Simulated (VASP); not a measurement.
Wanted: the native input for a VASP 6.6.1 run.

```
Task                   : md scan
Functional             : PBE
Potentials or basis    : VASP PAW PBE potentials, release 64 (I, Cu)
Cutoff                 : 390 eV
k mesh                 : 7 × 7 × 7
Occupations            : gaussian, width 0.03 eV
Spin                   : no spin polarisation
Mode name              : optical mode at Gamma along [111]
Step ang               : 0.01
Start ang              : -0.04
Mode mass amu          : 42.3431
Ladder                 : scan
Ladder role            : point
Ladder axis            : EDIFF
Ladder value           : 1e-06
Further INCAR settings : ALGO = Normal; EDIFF = 1e-06; ISYM = 0; IBRION = 0; POTIM = 1; NSW = 9
```

The structure of CuI lies in POSCAR:

```
CuI
1.0
    0.0000000000      2.8620890000      2.8620890000
    2.8620890000      0.0000000000      2.8620890000
    2.8620890000      2.8620890000      0.0000000000
I Cu
1 1
Direct
    0.4986538533      0.4986538533      0.4986538533
    0.0026883209      0.0026883209      0.0026883209

    0.0019263959   0.0019263959   0.0019263959
   -0.0038471068  -0.0038471068  -0.0038471068
```

Measurements of this composition are mostly on another form, of space group No. 216.

These files were run (other wordings do the same):

INCAR

```
SYSTEM = CuI
ALGO     = Normal         ! electronic algorithm
EDIFF    = 1E-6           ! SCF threshold, eV
ENCUT    = 390            ! plane-wave cutoff, eV
GGA      = PE             ! functional
IBRION   = 0              ! ionic algorithm
ISMEAR   = 0              ! smearing method
ISYM     = 0            
KPAR     = 2            
LASPH    = .TRUE.         ! aspherical terms in the spheres
LCHARG   = .FALSE.        ! write CHGCAR
LREAL    = .FALSE.        ! projectors in reciprocal space
LWAVE    = .FALSE.        ! write WAVECAR
NELMIN   = 4            
NSW      = 9              ! ionic steps
POTIM    = 1              ! step
PREC     = Accurate       ! precision mode
SIGMA    = 0.03           ! smearing width, eV
SMASS    = -2
```

KPOINTS

```
Automatic mesh
0
Gamma
  7 7 7
  0 0 0
```

Potentials or basis: VASP PAW PBE potentials, release 64 (I, Cu).

Command:

```sh
$ cat potpaw_PBE.64/I/POTCAR potpaw_PBE.64/Cu/POTCAR > POTCAR
$ mpirun -np 2 vasp_std > vasp.out
```

Run time: 91 s on 2 MPI ranks on Intel(R) Xeon(R) Platinum 8488C (Sapphire Rapids), on a shared host, peak memory 0.28 GiB a rank.
